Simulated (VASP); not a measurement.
# CaC2 (I4/mmm) in VASP: notebook

Runs on CaC2. Level: PBEsol. Tasks: single point.

Program: VASP 6.6.1. These are calculated values, not measurements. Logs are shortened: lines on timing, memory, paths and dates and some standing lists are left out, and cuts for length are marked.

### Step 1. The cell of the first run

Symmetry: I4/mmm, No. 139, tetragonal system. The conventional cell has a = 3.806 Å, b = 3.806 Å, c = 6.616 Å, α = 90.00°, β = 90.00°, γ = 90.00°. Within 3.5 Å of Ca (site symmetry 4/mmm) lie 10 C at 2.66 to 2.77 Å. C (site symmetry 4mm) has 1 C at 1.30 Å within 1.7 Å.

### Step 2. Single point, PBEsol

The input, INCAR:

```
PREC     = Accurate       # precision mode
ENCUT    = 520            # plane-wave cutoff, eV
EDIFF    = 1E-6           # SCF threshold, eV
ISMEAR   = 0              # smearing method
SIGMA    = 0.05           # smearing width, eV
LREAL    = False          # projectors in reciprocal space
LASPH    = True           # aspherical terms in the spheres
NELM     = 60             # most SCF steps
ALGO     = Normal         # electronic algorithm
ISIF     = 2              # what is computed and relaxed
LWAVE    = False          # write WAVECAR
LCHARG   = False          # write CHGCAR
GGA      = PS             # functional
NBANDS   = 16             # bands
```

The input, KPOINTS:

```
Automatic mesh
0
Gamma
  12 12 12
```

The input, POSCAR:

```
CaC2
1.0
   -1.9030947784      1.9030947784      3.3079780167
    1.9030947784     -1.9030947784      3.3079780167
    1.9030947784      1.9030947784     -3.3079780167
Ca C
1 2
Direct
    0.0000000000      0.0000000000      0.0000000000
    0.5978927200      0.5978927200      0.0000000000
    0.4021072800      0.4021072800      0.0000000000
```

Potentials or basis: VASP PAW PBE potentials, release 64 (Ca_sv, C).

Command:

```sh
$ cat potpaw_PBE.64/Ca_sv/POTCAR potpaw_PBE.64/C/POTCAR > POTCAR
$ mpirun -np 1 vasp_std > vasp.out
```

OUTCAR:

```text
PREC = Accurate
   ENCUT = 520
   EDIFF = 1E-6
   ISMEAR = 0
   LREAL = False
   LASPH = True
   NELM = 60
   ISIF = 2
   GGA = PS

 ion  position               nearest neighbor table
   1  0.000  0.000  0.000-
   2  0.598  0.598  0.000-   3 1.30
   3  0.402  0.402  0.000-   2 1.30

  LATTYP: Found a body centered tetragonal cell.
 ALAT       =     3.8061895568
 C/A-ratio  =     1.7382098119

  Lattice vectors:

 A1 = (  -1.9030947784,   1.9030947784,   3.3079780167)
 A2 = (   1.9030947784,  -1.9030947784,   3.3079780167)
 A3 = (   1.9030947784,   1.9030947784,  -3.3079780167)

Analysis of symmetry for initial positions (statically):
=====================================================================
 Subroutine PRICEL returns:
 Original cell was already a primitive cell.

 Routine SETGRP: Setting up the symmetry group for a
 body centered tetragonal supercell.

 Subroutine GETGRP returns: Found 16 space group operations
 (whereof 16 operations were pure point group operations)
 out of a pool of 16 trial point group operations.

The static configuration has the point symmetry D_4h.

Analysis of symmetry for dynamics (positions and initial velocities):
=====================================================================
 Subroutine PRICEL returns:
 Original cell was already a primitive cell.

 Routine SETGRP: Setting up the symmetry group for a
 body centered tetragonal supercell.

 Subroutine GETGRP returns: Found 16 space group operations
 (whereof 16 operations were pure point group operations)
 out of a pool of 16 trial point group operations.

The dynamic configuration has the point symmetry D_4h.

 Subroutine INISYM returns: Found 16 space group operations
 (whereof 16 operations are pure point group operations),
 and found     1 'primitive' translations

----------------------------------------------------------------------------------------

                                     Primitive cell

  volume of cell :      47.9229

  direct lattice vectors                    reciprocal lattice vectors
    -1.903094778  1.903094778  3.307978017     0.000000000  0.262729952  0.151149735
     1.903094778 -1.903094778  3.307978017     0.262729952  0.000000000  0.151149735
     1.903094778  1.903094778 -3.307978017     0.262729952  0.262729952  0.000000000

  length of vectors
     4.264534914  4.264534914  4.264534914     0.303106038  0.303106038  0.371556262

  position of ions in fractional coordinates (direct lattice)
     0.000000000  0.000000000  0.000000000
     0.597892720  0.597892720  0.000000000
     0.402107280  0.402107280  0.000000000

  ion indices of the primitive-cell ions
   primitive index   ion index
                 1           1
                 2           2
                 3           3

----------------------------------------------------------------------------------------

 KPOINTS: Automatic mesh

Automatic generation of k-mesh.
 Grid dimensions read from file:
 generate k-points for:   12   12   12

 Generating k-lattice:

  Cartesian coordinates                     Fractional coordinates (reciprocal lattice)
     0.000000000  0.021894163  0.012595811     0.083333333  0.000000000  0.000000000
     0.021894163  0.000000000  0.012595811     0.000000000  0.083333333  0.000000000
     0.021894163  0.021894163  0.000000000     0.000000000  0.000000000  0.083333333

  Length of vectors
     0.025258836  0.025258836  0.030963022

  Shift w.r.t. Gamma in fractional coordinates (k-lattice)
     0.000000000  0.000000000  0.000000000

 Subroutine IBZKPT returns following result:
 ===========================================

 Found    163 irreducible k-points:

 Following reciprocal coordinates:
            Coordinates               Weight
  0.000000  0.000000  0.000000      1.000000
  0.083333 -0.000000  0.000000      8.000000
  0.166667  0.000000  0.000000      8.000000
  0.250000  0.000000 -0.000000      8.000000
  0.333333  0.000000  0.000000      8.000000
  0.416667 -0.000000  0.000000      8.000000
[... 16 lines left out ...]
  0.500000  0.166667  0.000000     16.000000
 -0.416667  0.166667  0.000000     16.000000
 [... further k-points ...]
   k-points           NKPTS =    163   k-points in BZ     NKDIM =    163   number of bands    NBANDS=     16
   number of dos      NEDOS =    301   number of ions     NIONS =      3
   total plane-waves  NPLWV =  32768
   dimension x,y,z NGX =    32 NGY =   32 NGZ =   32
   dimension x,y,z NGXF=    64 NGYF=   64 NGZF=   64
   ions per type =               1   2
   NGX,Y,Z   is equivalent  to a cutoff of  12.47, 12.47, 12.47 a.u.
   NGXF,Y,Z  is equivalent  to a cutoff of  24.95, 24.95, 24.95 a.u.
 SYSTEM =  unknown system
   PREC   = accura    normal or accurate (medium, high low for compatibility)
   ISTART =      0    job   : 0-new  1-cont  2-samecut
   ICHARG =      2    charge: 1-file 2-atom 10-const
   ISPIN  =      1    spin polarized calculation?
   LNONCOLLINEAR =      F non collinear calculations
   LSORBIT =      F    spin-orbit coupling
   LASPH  =      T    aspherical Exc in radial PAW
   ENCUT  =  520.0 eV  38.22 Ry    6.18 a.u.   7.93  7.93  7.93*2*pi/ulx,y,z
   NELM   =     60;   NELMIN=  2; NELMDL= -5     # of ELM steps
   EDIFF  = 0.1E-05   stopping-criterion for ELM
   LREAL  =      F    real-space projection
   EDIFFG = 0.1E-04   stopping-criterion for IOM
   NSW    =      0    number of steps for IOM
   IBRION =     -1    ionic relax: 0-MD 1-quasi-New 2-CG
   NFREE  =      0    steps in history (QN), initial steepest desc. (CG)
   ISIF   =      2    stress and relaxation
   ISYM   =      2    0-nonsym 1-usesym 2-fastsym
   POTIM  = 0.5000    time-step for ionic-motion
   TEBEG  =    0.0;   TEEND  =   0.0 temperature during run
   PSTRESS=    0.0 pullay stress
   NELECT =      18.0000    total number of electrons
   NUPDOWN=      -1.0000    fix difference up-down
   EMIN   =  10.00;   EMAX   =-10.00  energy-range for DOS
   EFERMI =   0.00;   METHOD = LEGACY
   ISMEAR =     0;   SIGMA  =   0.05  broadening in eV -4-tet -1-fermi 0-gaus
   EFERMI_NEDOS =   21; number of points for ismear=-14 and -15
   IALGO  =     38    algorithm
   IMIX   =      4    mixing-type and parameters
     AMIX     =   0.40;   BMIX     =  1.00
     AMIX_MAG =   1.60;   BMIX_MAG =  1.00
  volume/ion in A,a.u.               =      15.97       107.80
  Fermi-wavevector in a.u.,A,eV,Ry     =   1.181185  2.232116 18.982815  1.395198
  Thomas-Fermi vector in A             =   2.317463
   LORBIT       =      0    0 simple, 1 ext, 2 COOP (PROOUT), +10 PAW based schemes
   GGA     = PS    functional components
   LHFCALC =     F    Hartree Fock is set to
   AEXX    =    0.0000 exact exchange contribution
   IVDW    =     0    specifies the selected vdW correction
   LEPSILON=     F    determine dielectric tensor
   LRPA    =     F    only Hartree local field effects (RPA)
 non-spin polarized calculation
 Gauss-broadening in eV      SIGMA  =   0.05
  energy-cutoff  :      520.00
  volume of cell :       47.92
 maximum number of plane-waves:      1315
   NGX = 15   NGY = 15   NGZ = 15

 number of electron      18.0000000 magnetization

 Free energy of the ion-electron system (eV)
  ---------------------------------------------------
  ext. energy  EPLUGINS =         0.00000000
  ---------------------------------------------------
  free energy    TOTEN  =       -21.10163629 eV

  energy without entropy =      -21.10163629  energy(sigma->0) =      -21.10163629

 E-fermi :   1.9225     XC(G=0):  -9.6284

 val. band max:        1.5911483381   @ k =   0.5000   0.5000   0.5000
 cond. band min:       2.4940833334   @ k =   0.5000   0.5000  -0.0000
 fundamental gap:      0.9029349954
 Fermi energy:         1.9224696847

 k-point     1 :       0.0000    0.0000    0.0000
  band No.  band energies     occupation
      1     -37.4011      2.00000
      2     -18.4820      2.00000
      3     -18.4820      2.00000
      4     -18.3897      2.00000
      5     -11.3256      2.00000
      6      -1.2718      2.00000
[... 8 lines left out ...]
     15      10.4593      0.00000
     16      10.4593      0.00000

 k-point     2 :       0.0833   -0.0000    0.0000
  band No.  band energies     occupation
      1     -37.4003      2.00000
      2     -18.4941      2.00000
      3     -18.4813      2.00000
      4     -18.3922      2.00000
      5     -11.2923      2.00000
      6      -1.5612      2.00000
[... 8 lines left out ...]
     15      10.2469      0.00000
     16      10.3677      0.00000

 k-point     3 :       0.1667    0.0000    0.0000
  band No.  band energies     occupation
      1     -37.3981      2.00000
      2     -18.5275      2.00000
      3     -18.4797      2.00000
      4     -18.3983      2.00000
      5     -11.2005      2.00000
      6      -1.9549      2.00000
[... 8 lines left out ...]
     15       9.7331      0.00000
     16      10.0900      0.00000

 k-point     4 :       0.2500    0.0000   -0.0000
  band No.  band energies     occupation
      1     -37.3952      2.00000
      2     -18.5732      2.00000
      3     -18.4774      2.00000
      4     -18.4058      2.00000
      5     -11.0731      2.00000
      6      -2.3272      2.00000
[... 8 lines left out ...]
     15       9.1350      0.00000
     16       9.6280      0.00000

 k-point     5 :       0.3333    0.0000    0.0000
  band No.  band energies     occupation
      1     -37.3923      2.00000
      2     -18.6183      2.00000
      3     -18.4751      2.00000
      4     -18.4128      2.00000
      5     -10.9431      2.00000
      6      -2.6380      2.00000
[... 8 lines left out ...]
     15       8.9324      0.00000
     16       9.0472      0.00000

 k-point     6 :       0.4167   -0.0000    0.0000
  band No.  band energies     occupation
      1     -37.3902      2.00000
      2     -18.6509      2.00000
      3     -18.4735      2.00000
      4     -18.4178      2.00000
      5     -10.8459      2.00000
      6      -2.8473      2.00000
[... 8 lines left out ...]
     15       8.7345      0.00000
     16       9.4255      0.00000
[... 267 lines left out ...]
 k-point    21 :       0.3333    0.1667    0.0000
  band No.  band energies     occupation
      1     -37.3895      2.00000
      2     -18.6100      2.00000
      3     -18.5119      2.00000
      4     -18.4210      2.00000
      5     -10.9050      2.00000
      6      -2.7744      2.00000
[... 8 lines left out ...]
     15       8.8453      0.00000
     16       9.4936      0.00000

 k-point    22 :       0.4167    0.1667    0.0000
  band No.  band energies     occupation
      1     -37.3878      2.00000
      2     -18.6372      2.00000
      3     -18.5073      2.00000
      4     -18.4220      2.00000
      5     -10.8535      2.00000
      6      -2.7680      2.00000
[... 8 lines left out ...]
     15       8.8219      0.00000
     16       9.0535      0.00000

 k-point    23 :       0.5000    0.1667    0.0000
  band No.  band energies     occupation
      1     -37.3874      2.00000
      2     -18.6458      2.00000
      3     -18.5044      2.00000
      4     -18.4193      2.00000
      5     -10.8483      2.00000
      6      -2.6549      2.00000
[... 8 lines left out ...]
     15       8.9961      0.00000
     16       9.2790      0.00000

 k-point    24 :      -0.4167    0.1667    0.0000
  band No.  band energies     occupation
      1     -37.3885      2.00000
      2     -18.6335      2.00000
      3     -18.5040      2.00000
      4     -18.4136      2.00000
      5     -10.8906      2.00000
      6      -2.4386      2.00000
[... 8 lines left out ...]
     15       9.2898      0.00000
     16       9.7552      0.00000

 [... further k-points ...]

------------------------ aborting loop because EDIFF is reached ----------------------------------------

  FORCE on cell =-STRESS in cart. coord.  units (eV):
  Direction    XX          YY          ZZ          XY          YZ          ZX
  --------------------------------------------------------------------------------------
  -------------------------------------------------------------------------------------
  Total        0.0258701      0.0258701     -4.7195786      0.0000000      0.0000000      0.0000000
  in kB        0.8648998      0.8648998   -157.7866892      0.0000000      0.0000000      0.0000000
  external PRESSURE =     -52.0189632 kB  Pullay stress =       0.0000000 kB

 VOLUME and BASIS-vectors are now :
 -----------------------------------------------------------------------------
  energy-cutoff  :      520.00
  volume of cell :       47.92
      direct lattice vectors                 reciprocal lattice vectors
    -1.903094778  1.903094778  3.307978017     0.000000000  0.262729952  0.151149735
     1.903094778 -1.903094778  3.307978017     0.262729952  0.000000000  0.151149735
     1.903094778  1.903094778 -3.307978017     0.262729952  0.262729952  0.000000000

 POSITION                                       TOTAL-FORCE (eV/Angst)
 -----------------------------------------------------------------------------------
      0.00000      0.00000      0.00000        -0.000000     -0.000000     -0.000000
      0.00000      0.00000      3.95563        -0.000000     -0.000000     -2.008826
      0.00000      0.00000      2.66032         0.000000      0.000000      2.008826
 -----------------------------------------------------------------------------------
    total drift:                                0.000000      0.000000      0.000000

  FREE ENERGIE OF THE ION-ELECTRON SYSTEM (eV)
  ---------------------------------------------------
  free  energy   TOTEN  =       -21.1016362870 eV

  energy  without entropy=      -21.1016362870  energy(sigma->0) =      -21.10163629
```

It took 39 s on 1 thread of Intel Xeon 6975P-C (Granite Rapids), shared host; peak memory 0.26 GiB.

Results:

```yaml
Free_energy: -21.1016 eV
Pressure: -5.2 GPa
Largest_force: 2.009 eV/Å
Band_gap_on_the_k_mesh: 0.90 eV (least direct gap 2.01 eV)
```

Forces on the atoms (eV/Å):
```
Ca   0.000  0.000  0.000
C    0.000  0.000 -2.009
C    0.000  0.000  2.009
```

Levels at points of the mesh, in eV from the valence-band top:
```csv
k point,band 7,band 8,band 9,band 10,band 11,band 12
"(0.00, 0.00, 0.00)",-2.59,-1.02,-1.02,2.96,2.96,3.95
"(0.50, 0.00, 0.00)",-2.60,-1.92,-1.05,4.40,5.50,5.91
"(0.50, 0.50, 0.00)",-2.82,-1.73,-1.11,0.90,4.99,6.39
"(0.50, 0.50, 0.50)",-1.62,-1.62,0.00,2.98,5.74,6.04
```

Caveat: the cell stands under tension; the PAW data sets were made with another functional, which shifts forces and pressure a little. A k mesh can miss the band edges.

[end of part 1 of 2]
